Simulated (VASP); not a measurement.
# Cu2SeS with TPSS + D2: from relaxation to properties, part 2 of 4

Wanted: the relaxed cell of Cu2SeS and its properties. The cell is invented: it takes the structure of a Materials Project entry for CuS (space group 216 there), with some of its atoms replaced by other elements, volume scaled by an estimate. It may not be a known or stable phase. Left out of this account: 1 further run (core levels: core levels are not valid at this level).

VASP 6.6.1, plane waves and PAW; the level of theory is named at each step.

Still holding for the runs below: This run has no spin polarisation, although Cu can carry a moment. The k-mesh is coarse for a metal.

So far. Step 2 (Rough relaxation of the start cell): It ends with a largest force of 0.017 eV/Å and a pressure of -0.05 GPa. The relaxed cell has a = 3.681, c = 18.094 Å (conventional setting).

## 3. Full relaxation (TPSS + D2)

Level of this step: TPSS with D2, no spin polarisation; plane waves and PAW (Se, Cu, S); invented cell (VASP).

Properties are meant for the cell that this level of theory prefers, so cell and atoms are relaxed first (ISIF = 3) until forces and stress are small; EDIFFG sets the threshold.

INCAR

```
SYSTEM = Cu2SeS
PREC = Accurate
ENCUT = 400
EDIFF = 1E-06
NELM = 100
ISMEAR = -1
SIGMA = 0.05
LREAL = .FALSE.
ALGO = Normal
METAGGA = TPSS
IVDW = 10
LASPH = .TRUE.
NBANDS = 23
LORBIT = 11
LWAVE = .FALSE.
LCHARG = .FALSE.
KPAR = 2
IBRION = 2
NSW = 60
ISIF = 3
EDIFFG = -0.01
```

POSCAR

```
Cu2SeS
1.0
    1.8405270519      1.0626287558      6.0313240272
   -1.8405270519      1.0626287558      6.0313240272
    0.0000000000     -2.1252575116      6.0313240272
Se Cu S
1 2 1
Direct
    0.0022941103      0.0022941103      0.0022941103
    0.1322145326      0.1322145326      0.1322145326
    0.6179704146      0.6179704146      0.6179704146
    0.4975209425      0.4975209425      0.4975209425
```

KPOINTS

```
Automatic mesh
0
Gamma
7 7 7
0 0 0
```

Potentials, in the order of the species: Se, Cu and S (PBE family, release 64).

The run is started by

```bash
$ mpirun -np 2 vasp_std
```

Log:

```text
[banner, memory and clock lines left out]
running    2 mpi-ranks, on    1 nodes
 distrk:  each k-point on    1 cores,    2 groups
 distr:  one band on    1 cores,    1 groups

 POSCAR found type information on POSCAR SeCuS
 POSCAR found :  3 types and       4 ions
 [... a notice as in an earlier step ...]

 LDA part: xc-table for (None), standard interpolation
 POSCAR, INCAR and KPOINTS ok, starting setup
 FFT: planning ... GRIDC
 FFT: planning ... GRID_SOFT
 FFT: planning ... GRID
 WAVECAR not read
 entering main loop
       N       E                     dE             d eps       ncg     rms          rms(c)
DAV:   1     0.199090831649E+03    0.19909E+03   -0.13215E+04  2024   0.158E+03
DAV:   2    -0.256739297236E+02   -0.22476E+03   -0.21436E+03  2031   0.322E+02
DAV:   3    -0.452633776725E+02   -0.19589E+02   -0.18875E+02  2743   0.115E+02
DAV:   4    -0.460843496008E+02   -0.82097E+00   -0.81848E+00  2674   0.222E+01
DAV:   5    -0.461160258342E+02   -0.31676E-01   -0.31667E-01  2830   0.398E+00    0.167E+01
DAV:   6    -0.474966820060E+02   -0.13807E+01   -0.52068E+01  2668   0.185E+02    0.122E+01
DAV:   7    -0.441301257340E+02    0.33666E+01   -0.12604E+01  2605   0.115E+02    0.312E+00
DAV:   8    -0.442993583371E+02   -0.16923E+00   -0.19800E+00  3298   0.397E+01    0.334E+00
DAV:   9    -0.442122388051E+02    0.87120E-01   -0.42642E-01  3286   0.324E+01    0.158E+00
DAV:  10    -0.442010844308E+02    0.11154E-01   -0.11492E-01  3481   0.107E+01    0.539E-01
DAV:  11    -0.442023679972E+02   -0.12836E-02   -0.19534E-02  3246   0.260E+00    0.317E-01
DAV:  12    -0.442009369461E+02    0.14311E-02   -0.32861E-03  2960   0.665E-01    0.126E-01
DAV:  13    -0.442008163492E+02    0.12060E-03   -0.23507E-03  2662   0.352E-01    0.789E-02
DAV:  14    -0.442007986691E+02    0.17680E-04   -0.23853E-04  2851   0.248E-01    0.375E-02
DAV:  15    -0.442007923452E+02    0.63239E-05   -0.92398E-05  3148   0.137E-01    0.388E-03
DAV:  16    -0.442007954205E+02   -0.30754E-05   -0.47321E-06  2428   0.196E-02    0.287E-03
DAV:  17    -0.442007962530E+02   -0.83248E-06   -0.58929E-07  1817   0.143E-02
   1 F= -.45810415E+02 E0= -.45798772E+02  d E =-.458104E+02
 curvature:   0.00 expect dE= 0.000E+00 dE for cont linesearch  0.000E+00
 trial: gam= 0.00000 g(F)=  0.252E-03 g(S)=  0.184E-03 ort = 0.000E+00 (trialstep = 0.100E+01)
 search vector abs. value=  0.437E-03
 bond charge predicted
       N       E                     dE             d eps       ncg     rms          rms(c)
DAV:   1    -0.442094276612E+02   -0.86322E-02   -0.87723E-02  3057   0.505E+00    0.446E-01
DAV:   2    -0.442088146817E+02    0.61298E-03   -0.27857E-02  2353   0.531E+00    0.284E-01
DAV:   3    -0.442070585946E+02    0.17561E-02   -0.78482E-03  2525   0.366E+00    0.166E-01
DAV:   4    -0.442068932961E+02    0.16530E-03   -0.20747E-03  2840   0.219E+00    0.981E-02
DAV:   5    -0.442067848279E+02    0.10847E-03   -0.42461E-04  3183   0.683E-01    0.403E-02
DAV:   6    -0.442067694498E+02    0.15378E-04   -0.43893E-05  3177   0.197E-01    0.122E-02
DAV:   7    -0.442067635280E+02    0.59219E-05   -0.14501E-05  3083   0.390E-02    0.646E-03
DAV:   8    -0.442067632464E+02    0.28159E-06   -0.55728E-07  1383   0.252E-02
   2 F= -.45810616E+02 E0= -.45798968E+02  d E =-.201680E-03
[... from here on, the cycles between the ionic steps are left out ...]
   3 F= -.45810618E+02 E0= -.45798968E+02  d E =-.203297E-03
   4 F= -.45810780E+02 E0= -.45799163E+02  d E =-.161670E-03
   5 F= -.45811124E+02 E0= -.45799585E+02  d E =-.506547E-03
   6 F= -.45811149E+02 E0= -.45799697E+02  d E =-.530856E-03
   7 F= -.45811247E+02 E0= -.45799766E+02  d E =-.628770E-03
   8 F= -.45811531E+02 E0= -.45800054E+02  d E =-.284552E-03
   9 F= -.45811638E+02 E0= -.45800158E+02  d E =-.391713E-03
  10 F= -.45811704E+02 E0= -.45800191E+02  d E =-.653695E-04
  11 F= -.45811711E+02 E0= -.45800188E+02  d E =-.730780E-04
  12 F= -.45811765E+02 E0= -.45800246E+02  d E =-.532679E-04
  13 F= -.45811823E+02 E0= -.45800315E+02  d E =-.111844E-03
 curvature:  -2.57 expect dE=-0.868E-04 dE for cont linesearch -0.848E-07
 trial: gam= 0.04826 g(F)=  0.244E-04 g(S)=  0.932E-05 ort = 0.359E-05 (trialstep = 0.760E+00)
 search vector abs. value=  0.350E-04
 bond charge predicted
       N       E                     dE             d eps       ncg     rms          rms(c)
DAV:   1    -0.442039649098E+02   -0.28804E-03   -0.31473E-03  2372   0.436E-01    0.320E-02
DAV:   2    -0.442039707506E+02   -0.58407E-05   -0.16034E-04  3280   0.266E-01    0.171E-02
DAV:   3    -0.442039644806E+02    0.62700E-05   -0.27086E-05  2718   0.218E-01    0.127E-02
DAV:   4    -0.442039635801E+02    0.90048E-06   -0.10476E-05  2671   0.172E-01    0.103E-02
DAV:   5    -0.442039624081E+02    0.11719E-05   -0.45678E-06  1847   0.108E-01    0.311E-03
DAV:   6    -0.442039619011E+02    0.50704E-06   -0.80986E-07  1152   0.241E-02
  14 F= -.45811837E+02 E0= -.45800343E+02  d E =-.136973E-04
 trial-energy change:   -0.000014  1 .order   -0.000015   -0.000026   -0.000004
 step:   0.8862(harm=  0.8862)  dis= 0.00070  next Energy=   -45.811838 (dE=-0.150E-04)
 reached required accuracy - stopping structural energy minimisation
```

The job ended after 21 min (2 MPI ranks of Intel Xeon 6975P-C (Granite Rapids), shared host; peak memory 0.57 GiB).

From OUTCAR (step 3):

```text
  LATTYP: Found a trigonal (rhomboedric) cell.
 ALAT       =     6.3948095533
 COS(alpha) =     0.8343241621

The static configuration has the point symmetry C_3v.

 Found     44 irreducible k-points:

   k-points           NKPTS =     44   k-points in BZ     NKDIM =     44   number of bands    NBANDS=     23

   dimension x,y,z NGX =    42 NGY =   42 NGZ =   42
   dimension x,y,z NGXF=    84 NGYF=   84 NGZF=   84

   ENCUT  =  400.0 eV  29.40 Ry    5.42 a.u.  10.43 10.43 10.43*2*pi/ulx,y,z

   NELECT =      34.0000    total number of electrons

 E-fermi :   4.5603

 k-point     1 :       0.0000    0.0000    0.0000
  band No.  band energies     occupation
    ...
      9       1.7229      2.00000
     10       1.7229      2.00000
     11       1.8735      2.00000
     12       1.8735      2.00000
     13       1.9535      2.00000
     14       4.7377      0.05595
     15       4.7377      0.05595
     16       5.7766      0.00000
     17       5.9522      0.00000
     18       5.9522      0.00000
    ...

 k-point     2 :       0.1429    0.0000    0.0000
  band No.  band energies     occupation
    ...
     11       1.8112      2.00000
     12       1.8578      2.00000
     13       2.0288      2.00000
     14       3.8620      2.00000
     15       4.4984      1.55029
     16       4.8772      0.00353
     17       5.5293      0.00000
     18       5.5308      0.00000
     19       8.9936      0.00000
     20      10.2245      0.00000
    ...

  Number of pair interactions contributing to vdW energy:   73784

  Edisp (eV):   -1.60788

  Total      -0.00576    -0.00576    -0.00245     0.00000     0.00000     0.00000
  in kB      -0.13025    -0.13025    -0.05539     0.00000     0.00000     0.00000
  external pressure =       -0.11 kB  Pullay stress =        0.00 kB

  energy-cutoff  :      400.00
  volume of cell :       70.83
      direct lattice vectors                 reciprocal lattice vectors
     1.831526189  1.057432106  6.095143161     0.272996369  0.157614532  0.054688352
    -1.831526189  1.057432106  6.095143161    -0.272996369  0.157614532  0.054688352
    -0.000000000 -2.114864212  6.095143161     0.000000000 -0.315229064  0.054688352

 POSITION                                       TOTAL-FORCE (eV/Angst)
 -----------------------------------------------------------------------------------
     -0.00000      0.00000      0.05508        -0.000000     -0.000000      0.005398
     -0.00000      0.00000      2.40122         0.000000      0.000000     -0.001507
     -0.00000      0.00000     11.28781         0.000000      0.000000     -0.002782
     -0.00000      0.00000      9.11267         0.000000      0.000000     -0.001109
 -----------------------------------------------------------------------------------
    total drift:                                0.000000     -0.000005      0.003937

  FREE ENERGIE OF THE ION-ELECTRON SYSTEM (eV)
  ---------------------------------------------------
  free  energy   TOTEN  =       -45.8118369971 eV

  energy  without entropy=      -45.7888496049  energy(sigma->0) =      -45.80034330

 total charge
# of ion       s       p       d       tot
------------------------------------------
    1        1.449   2.356   0.065   3.870
    2        0.427   0.470   9.168  10.065
    3        0.438   0.458   9.167  10.063
    4        1.320   2.399   0.000   3.718
--------------------------------------------------
tot          3.634   5.682  18.400  27.716

[... 2 parts as in an earlier step ...]

[... 7 further parts left out ...]
```

Step by step:

```tsv
step	energy less that of the first step (eV)	largest force (eV/Å)	pressure (GPa)	volume (Å³)
1	0.0000	0.0454	0.15	70.78
2	-0.0002	0.0193	-0.12	70.94
3	-0.0002	0.0164	-0.21	70.97
4	-0.0004	0.0093	-0.16	70.96
5	-0.0007	0.0250	-0.23	70.94
6	-0.0007	0.0917	-0.06	70.89
7	-0.0008	0.0634	-0.16	70.91
8	-0.0011	0.0306	0.03	70.80
9	-0.0012	0.0257	0.13	70.76
10	-0.0013	0.0281	0.01	70.82
11	-0.0013	0.0293	-0.09	70.84
12	-0.0014	0.0230	-0.03	70.83
13	-0.0014	0.0166	0.01	70.82
14	-0.0014	0.0054	-0.01	70.83
```

```tsv
conventional cell, symmetrised	before	after	change
a (Å)	3.681	3.663	-0.5 %
b (Å)	3.681	3.663	-0.5 %
c (Å)	18.094	18.285	+1.1 %
volume (Å³/atom)	17.69	17.71	+0.1 %
```

The atoms that moved most (Å, as changes of fractional coordinates times the final cell):

```tsv
atom	dx	dy	dz	length
Cu2	0.000	0.000	-0.016	0.016
S4	0.000	0.000	0.015	0.015
Se1	0.000	0.000	0.013	0.013
Cu3	0.000	0.000	-0.012	0.012
```

The relaxed structure:

```
Se Cu S
1.0
     1.83153    1.05743    6.09514
    -1.83153    1.05743    6.09514
     0.00000   -2.11486    6.09514
Se Cu S
1 2 1
Direct
  0.00301 0.00301 0.00301
  0.13132 0.13132 0.13132
  0.61731 0.61731 0.61731
  0.49836 0.49836 0.49836
```

Numbers from this step:

```yaml
irreducible_k_points: 44
free_energy_toten: -45.81 eV
energy_at_zero_smearing: -45.80 eV
fermi_energy: 4.560 eV
pressure: -0.01053 GPa
scf_cycles_over_all_ionic_steps: 107
```

It ends with a largest force of 0.005 eV/Å and a pressure of -0.01 GPa.

(Continued in part 3 of 4.)

[Lines on the potential files, build, host, timing and source positions are cut from VASP's logs without a mark.]

[Logs are printed without paths, hosts, clocks, repeated set-up lines and the standing remarks that a program may print on its own settings, such as how far it seeks lower states.]

[Hosts, paths, dates, database ids (printed as entryN), source tags and the programs' standing remarks are cut or masked in the printed files.]

[A measured line is paired with the nearest computed mode of its activity, which favours agreement.]

[In band tables of VASP the shares of atoms and orbitals are scaled to a sum of 1 inside the atoms' spheres.]
